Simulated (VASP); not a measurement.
# NiSbS (P2_13) in VASP: single point with r2SCAN

Aim: the single point of NiSbS with r2SCAN.

Everything below comes from runs of VASP 6.6.1. Logs are shortened: lines on timing, memory, paths and dates and some standing lists are left out, and cuts for length are marked.

## 1. The cell of the first run

It takes space group P2_13 (No. 198, cubic). The conventional cell has a = 6.049 Å, b = 6.049 Å, c = 6.049 Å, α = 90.00°, β = 90.00°, γ = 90.00°. Ni (site symmetry 3) has 3 S at 2.44 Å and 3 Sb at 2.59 Å within 3.2 Å. Within 3.5 Å of Sb (site symmetry 3) lie 7 S at 2.54 to 3.44 Å and 3 Ni at 2.59 Å. Within 3.2 Å of S (site symmetry 3) lie 3 Ni at 2.44 Å and 1 Sb at 2.54 Å.

## 2. Single point, r2SCAN (18.45 Å³/atom)

Contents of POSCAR:

```
NiSbS
1.0
    6.0492820915      0.0000000000      0.0000000000
    0.0000000000      6.0492820915      0.0000000000
    0.0000000000      0.0000000000      6.0492820915
Ni Sb S
4 4 4
Direct
    0.9854772039      0.9854772039      0.9854772039
    0.5145227961      0.0145227961      0.4854772039
    0.4854772039      0.5145227961      0.0145227961
    0.0145227961      0.4854772039      0.5145227961
    0.6246017491      0.6246017491      0.6246017491
    0.8753982509      0.3753982509      0.1246017491
    0.1246017491      0.8753982509      0.3753982509
    0.3753982509      0.1246017491      0.8753982509
    0.3818649107      0.3818649107      0.3818649107
    0.1181350893      0.6181350893      0.8818649107
    0.8818649107      0.1181350893      0.6181350893
    0.6181350893      0.8818649107      0.1181350893
```

Contents of INCAR.step1:

```
SYSTEM = NiSbS
PREC = Accurate
ENCUT = 520
ISMEAR = 0
SIGMA = 0.1
LREAL = .FALSE.
LASPH = .TRUE.
NELM = 60
NBANDS = 54
GGA = PE
ALGO = Normal
EDIFF = 1E-4
LWAVE = .TRUE.
LCHARG = .FALSE.
```

Contents of INCAR.step2:

```
SYSTEM = NiSbS
PREC = Accurate
ENCUT = 520
EDIFF = 1E-6
ISMEAR = 0
SIGMA = 0.1
LREAL = .FALSE.
LASPH = .TRUE.
NELM = 60
ALGO = Normal
ISIF = 2
LWAVE = .FALSE.
LCHARG = .FALSE.
METAGGA = R2SCAN
LMIXTAU = .TRUE.
NBANDS = 54
ISTART = 1
```

Contents of KPOINTS:

```
Automatic mesh
0
G
  6 6 6
  0 0 0
```

Potentials or basis: VASP PAW PBE potentials, release 64 (Ni, Sb, S).

Command:

```sh
$ cat potpaw_PBE.64/Ni/POTCAR potpaw_PBE.64/Sb/POTCAR potpaw_PBE.64/S/POTCAR > POTCAR
$ cp INCAR.step1 INCAR
$ mpirun -np 1 vasp_std > vasp.out
$ cp INCAR.step2 INCAR
$ mpirun -np 1 vasp_std > vasp.out
```

OUTCAR:

```text
SYSTEM = NiSbS
   PREC = Accurate
   ENCUT = 520
   EDIFF = 1E-6
   ISMEAR = 0
   LREAL = .FALSE.
   LASPH = .TRUE.
   NELM = 60
   ISIF = 2
   METAGGA = R2SCAN
   ISTART = 1

 ion  position               nearest neighbor table
   1  0.985  0.985  0.985-  10 2.44  11 2.44  12 2.44   6 2.59   7 2.59   8 2.59
   2  0.515  0.015  0.485-   9 2.44  11 2.44  12 2.44   5 2.59   7 2.59   8 2.59
   3  0.485  0.515  0.015-   9 2.44  10 2.44  12 2.44   5 2.59   6 2.59   8 2.59
   4  0.015  0.485  0.515-   9 2.44  10 2.44  11 2.44   5 2.59   6 2.59   7 2.59
   5  0.625  0.625  0.625-   9 2.54   3 2.59   4 2.59   2 2.59   7 3.70   8 3.70   6 3.70   6 3.70
                             8 3.70   7 3.70
   6  0.875  0.375  0.125-  10 2.54   3 2.59   4 2.59   1 2.59   7 3.70   8 3.70   5 3.70   5 3.70
                             7 3.70   8 3.70
   7  0.125  0.875  0.375-  11 2.54   2 2.59   4 2.59   1 2.59   6 3.70   8 3.70   5 3.70   8 3.70
                             6 3.70   5 3.70
   8  0.375  0.125  0.875-  12 2.54   2 2.59   3 2.59   1 2.59   6 3.70   7 3.70   5 3.70   7 3.70
                             5 3.70   6 3.70
   9  0.382  0.382  0.382-   2 2.44   3 2.44   4 2.44   5 2.54
  10  0.118  0.618  0.882-   1 2.44   3 2.44   4 2.44   6 2.54
  11  0.882  0.118  0.618-   1 2.44   2 2.44   4 2.44   7 2.54
  12  0.618  0.882  0.118-   1 2.44   2 2.44   3 2.44   8 2.54

  LATTYP: Found a simple cubic cell.
 ALAT       =     6.0492820915

  Lattice vectors:

 A1 = (   6.0492820915,   0.0000000000,   0.0000000000)
 A2 = (   0.0000000000,   6.0492820915,   0.0000000000)
 A3 = (   0.0000000000,   0.0000000000,   6.0492820915)

Analysis of symmetry for initial positions (statically):
=====================================================================
 Subroutine PRICEL returns:
 Original cell was already a primitive cell.

 Routine SETGRP: Setting up the symmetry group for a
 simple cubic supercell.

 Subroutine GETGRP returns: Found 12 space group operations
 (whereof  3 operations were pure point group operations)
 out of a pool of 48 trial point group operations.

The static configuration has the point symmetry C_3 .
 The point group associated with its full space group is T   .

Analysis of symmetry for dynamics (positions and initial velocities):
=====================================================================
 Subroutine PRICEL returns:
 Original cell was already a primitive cell.

 Routine SETGRP: Setting up the symmetry group for a
 simple cubic supercell.

 Subroutine GETGRP returns: Found 12 space group operations
 (whereof  3 operations were pure point group operations)
 out of a pool of 48 trial point group operations.

The dynamic configuration has the point symmetry C_3 .
 The point group associated with its full space group is T   .

 Subroutine INISYM returns: Found 12 space group operations
 (whereof  3 operations are pure point group operations),
 and found     1 'primitive' translations

----------------------------------------------------------------------------------------

                                     Primitive cell

  volume of cell :     221.3663

  direct lattice vectors                    reciprocal lattice vectors
     6.049282092  0.000000000  0.000000000     0.165308872  0.000000000  0.000000000
     0.000000000  6.049282092  0.000000000     0.000000000  0.165308872  0.000000000
     0.000000000  0.000000000  6.049282092     0.000000000  0.000000000  0.165308872

  length of vectors
     6.049282092  6.049282092  6.049282092     0.165308872  0.165308872  0.165308872

  position of ions in fractional coordinates (direct lattice)
     0.985477204  0.985477204  0.985477204
     0.514522796  0.014522796  0.485477204
     0.485477204  0.514522796  0.014522796
     0.014522796  0.485477204  0.514522796
     0.624601749  0.624601749  0.624601749
     0.875398251  0.375398251  0.124601749
     0.124601749  0.875398251  0.375398251
     0.375398251  0.124601749  0.875398251
     0.381864911  0.381864911  0.381864911
     0.118135089  0.618135089  0.881864911
     0.881864911  0.118135089  0.618135089
     0.618135089  0.881864911  0.118135089

  ion indices of the primitive-cell ions
   primitive index   ion index
                 1           1
                 2           2
                 3           3
                 4           4
                 5           5
                 6           6
                 7           7
                 8           8
                 9           9
                10          10
                11          11
                12          12

----------------------------------------------------------------------------------------

 KPOINTS: Automatic mesh

Automatic generation of k-mesh.
 Grid dimensions read from file:
 generate k-points for:    6    6    6

 Generating k-lattice:

  Cartesian coordinates                     Fractional coordinates (reciprocal lattice)
     0.027551479  0.000000000  0.000000000     0.166666667  0.000000000  0.000000000
     0.000000000  0.027551479  0.000000000     0.000000000  0.166666667  0.000000000
     0.000000000  0.000000000  0.027551479     0.000000000  0.000000000  0.166666667

  Length of vectors
     0.027551479  0.027551479  0.027551479

  Shift w.r.t. Gamma in fractional coordinates (k-lattice)
     0.000000000  0.000000000  0.000000000

 Subroutine IBZKPT returns following result:
 ===========================================

 Found     24 irreducible k-points:

 Following reciprocal coordinates:
            Coordinates               Weight
  0.000000  0.000000  0.000000      1.000000
  0.166667  0.000000  0.000000      6.000000
  0.333333  0.000000  0.000000      6.000000
  0.500000  0.000000  0.000000      3.000000
  0.166667  0.166667  0.000000     12.000000
  0.333333  0.166667  0.000000     12.000000
[... 16 lines left out ...]
  0.500000  0.500000  0.333333      6.000000
  0.500000  0.500000  0.500000      1.000000
   k-points           NKPTS =     24   k-points in BZ     NKDIM =     24   number of bands    NBANDS=     54
   number of dos      NEDOS =    301   number of ions     NIONS =     12
   total plane-waves  NPLWV = 110592
   dimension x,y,z NGX =    48 NGY =   48 NGZ =   48
   dimension x,y,z NGXF=    96 NGYF=   96 NGZF=   96
   ions per type =               4   4   4
   NGX,Y,Z   is equivalent  to a cutoff of  13.19, 13.19, 13.19 a.u.
   NGXF,Y,Z  is equivalent  to a cutoff of  26.38, 26.38, 26.38 a.u.
 SYSTEM =  NiSbS
   PREC   = accura    normal or accurate (medium, high low for compatibility)
   ISTART =      1    job   : 0-new  1-cont  2-samecut
   ICHARG =      0    charge: 1-file 2-atom 10-const
   ISPIN  =      1    spin polarized calculation?
   LNONCOLLINEAR =      F non collinear calculations
   LSORBIT =      F    spin-orbit coupling
   LASPH  =      T    aspherical Exc in radial PAW
   ENCUT  =  520.0 eV  38.22 Ry    6.18 a.u.  11.25 11.25 11.25*2*pi/ulx,y,z
   NELM   =     60;   NELMIN=  2; NELMDL=  0     # of ELM steps
   EDIFF  = 0.1E-05   stopping-criterion for ELM
   LREAL  =      F    real-space projection
   EDIFFG = 0.1E-04   stopping-criterion for IOM
   NSW    =      0    number of steps for IOM
   IBRION =     -1    ionic relax: 0-MD 1-quasi-New 2-CG
   NFREE  =      0    steps in history (QN), initial steepest desc. (CG)
   ISIF   =      2    stress and relaxation
   ISYM   =      2    0-nonsym 1-usesym 2-fastsym
   POTIM  = 0.5000    time-step for ionic-motion
   TEBEG  =    0.0;   TEEND  =   0.0 temperature during run
   PSTRESS=    0.0 pullay stress
   NELECT =      84.0000    total number of electrons
   NUPDOWN=      -1.0000    fix difference up-down
   EMIN   =  10.00;   EMAX   =-10.00  energy-range for DOS
   EFERMI =   0.00;   METHOD = LEGACY
   ISMEAR =     0;   SIGMA  =   0.10  broadening in eV -4-tet -1-fermi 0-gaus
   EFERMI_NEDOS =   21; number of points for ismear=-14 and -15
   IALGO  =     38    algorithm
   IMIX   =      4    mixing-type and parameters
     AMIX     =   0.40;   BMIX     =  1.00
     AMIX_MAG =   1.60;   BMIX_MAG =  1.00
  volume/ion in A,a.u.               =      18.45       124.49
  Fermi-wavevector in a.u.,A,eV,Ry     =   1.185216  2.239733 19.112599  1.404736
  Thomas-Fermi vector in A             =   2.321414
   LORBIT       =      0    0 simple, 1 ext, 2 COOP (PROOUT), +10 PAW based schemes
   METAGGA = R2SCAN    functional components
   LHFCALC =     F    Hartree Fock is set to
   AEXX    =    0.0000 exact exchange contribution
   IVDW    =     0    specifies the selected vdW correction
   LEPSILON=     F    determine dielectric tensor
   LRPA    =     F    only Hartree local field effects (RPA)
 non-spin polarized calculation
 Gauss-broadening in eV      SIGMA  =   0.10
  energy-cutoff  :      520.00
  volume of cell :      221.37
 maximum number of plane-waves:      6031
 NGX is ok and might be reduce to    48
   NGX = 23   NGY = 23   NGZ = 23

 number of electron      84.0000015 magnetization

 Free energy of the ion-electron system (eV)
  ---------------------------------------------------
  ext. energy  EPLUGINS =         0.00000000
  ---------------------------------------------------
  free energy    TOTEN  =      -186.70525250 eV

  energy without entropy =     -186.67994479  energy(sigma->0) =     -186.69259864

 E-fermi :   8.0075     XC(G=0): -11.4065

 val. band max:        7.9970280292   @ k =   0.5000   0.5000   0.1667
 cond. band min:       8.1019588540   @ k =   0.1667   0.1667   0.1667
 fundamental gap:      0.1049308248
 Fermi energy:         8.0074899411

 k-point     1 :       0.0000    0.0000    0.0000
  band No.  band energies     occupation
      1      -7.3445      2.00000
      2      -5.9572      2.00000
      3      -5.9572      2.00000
      4      -5.9572      2.00000
      5      -1.8498      2.00000
      6      -1.8498      2.00000
[... 46 lines left out ...]
     53      14.2893      0.00000
     54      14.3122      0.00000

 k-point     2 :       0.1667    0.0000    0.0000
  band No.  band energies     occupation
      1      -7.2707      2.00000
      2      -6.1284      2.00000
      3      -5.9416      2.00000
      4      -5.8806      2.00000
      5      -2.1750      2.00000
      6      -1.8167      2.00000
[... 46 lines left out ...]
     53      13.8943      0.00000
     54      14.1558      0.00000

 k-point     3 :       0.3333    0.0000    0.0000
  band No.  band energies     occupation
      1      -7.0606      2.00000
      2      -6.4118      2.00000
      3      -5.9045      2.00000
      4      -5.8571      2.00000
      5      -2.2979      2.00000
      6      -1.9356      2.00000
[... 46 lines left out ...]
     53      13.4976      0.00000
     54      13.5344      0.00000
[... 1084 lines left out ...]
 k-point    23 :       0.5000    0.5000    0.3333
  band No.  band energies     occupation
      1      -6.3407      2.00000
      2      -6.3407      2.00000
      3      -6.1519      2.00000
      4      -6.1519      2.00000
      5      -2.5329      2.00000
      6      -2.5329      2.00000
[... 46 lines left out ...]
     53      13.1036      0.00000
     54      13.1036      0.00000

 k-point    24 :       0.5000    0.5000    0.5000
  band No.  band energies     occupation
      1      -6.2302      2.00000
      2      -6.2302      2.00000
      3      -6.2302      2.00000
      4      -6.2302      2.00000
      5      -2.3667      2.00000
      6      -2.3667      2.00000
[... 46 lines left out ...]
     53      13.5839      0.00000
     54      13.5839      0.00000

------------------------ aborting loop because EDIFF is reached ----------------------------------------

  FORCE on cell =-STRESS in cart. coord.  units (eV):
  Direction    XX          YY          ZZ          XY          YZ          ZX
  --------------------------------------------------------------------------------------
  -------------------------------------------------------------------------------------
  Total       -7.1313728     -7.1313728     -7.1313728      0.0000000      0.0000000      0.0000000
  in kB      -51.6145577    -51.6145577    -51.6145577      0.0000000      0.0000000      0.0000000
  external PRESSURE =     -51.6145577 kB  Pullay stress =       0.0000000 kB

 VOLUME and BASIS-vectors are now :
 -----------------------------------------------------------------------------
  energy-cutoff  :      520.00
  volume of cell :      221.37
      direct lattice vectors                 reciprocal lattice vectors
     6.049282092  0.000000000  0.000000000     0.165308872  0.000000000  0.000000000
     0.000000000  6.049282092  0.000000000     0.000000000  0.165308872  0.000000000
     0.000000000  0.000000000  6.049282092     0.000000000  0.000000000  0.165308872

 POSITION                                       TOTAL-FORCE (eV/Angst)
 -----------------------------------------------------------------------------------
      5.96143      5.96143      5.96143         0.000195      0.000195      0.000195
      3.11249      0.08785      2.93679        -0.000195     -0.000195      0.000195
      2.93679      3.11249      0.08785         0.000195     -0.000195     -0.000195
      0.08785      2.93679      3.11249        -0.000195      0.000195     -0.000195
      3.77839      3.77839      3.77839         0.006348      0.006348      0.006348
      5.29553      2.27089      0.75375        -0.006348     -0.006348      0.006348
      0.75375      5.29553      2.27089         0.006348     -0.006348     -0.006348
      2.27089      0.75375      5.29553        -0.006348      0.006348     -0.006348
      2.31001      2.31001      2.31001        -0.001707     -0.001707     -0.001707
      0.71463      3.73927      5.33465         0.001707      0.001707     -0.001707
      5.33465      0.71463      3.73927        -0.001707      0.001707      0.001707
      3.73927      5.33465      0.71463         0.001707     -0.001707      0.001707
 -----------------------------------------------------------------------------------
    total drift:                               -0.000001     -0.000000     -0.000000

  FREE ENERGIE OF THE ION-ELECTRON SYSTEM (eV)
  ---------------------------------------------------
  free  energy   TOTEN  =      -186.7052524960 eV

  energy  without entropy=     -186.6799447913  energy(sigma->0) =     -186.69259864
```

Run time: 13 min. Hardware: 1 thread of AMD EPYC 9R45 (Zen 5), shared host; peak memory 0.47 GiB.

What came out:

- Free energy: -186.7053 eV
- Pressure: -5.2 GPa
- Largest force: 0.011 eV/Å
- Band gap on the k mesh: zero (bands 42 and 43 overlap by 0.79 eV)

Forces in eV/Å, atoms in the order of the input:
```
Ni   0.000  0.000  0.000
Ni   0.000  0.000  0.000
Ni   0.000  0.000  0.000
Ni   0.000  0.000  0.000
Sb   0.006  0.006  0.006
Sb  -0.006 -0.006  0.006
Sb   0.006 -0.006 -0.006
Sb  -0.006  0.006 -0.006
S   -0.002 -0.002 -0.002
S    0.002  0.002 -0.002
S   -0.002  0.002  0.002
S    0.002 -0.002  0.002
```

Caveat: the cell stands under tension; the PAW data sets were made with another functional, which shifts forces and pressure a little; spin-orbit coupling is left out, which moves the levels of the heavy elements; the run has no spin polarisation. Spin polarisation is off, so any magnetic state and its effect on volume and gap are missing.

The gap in the log of VASP goes by the Fermi energy; the results here count the filled bands.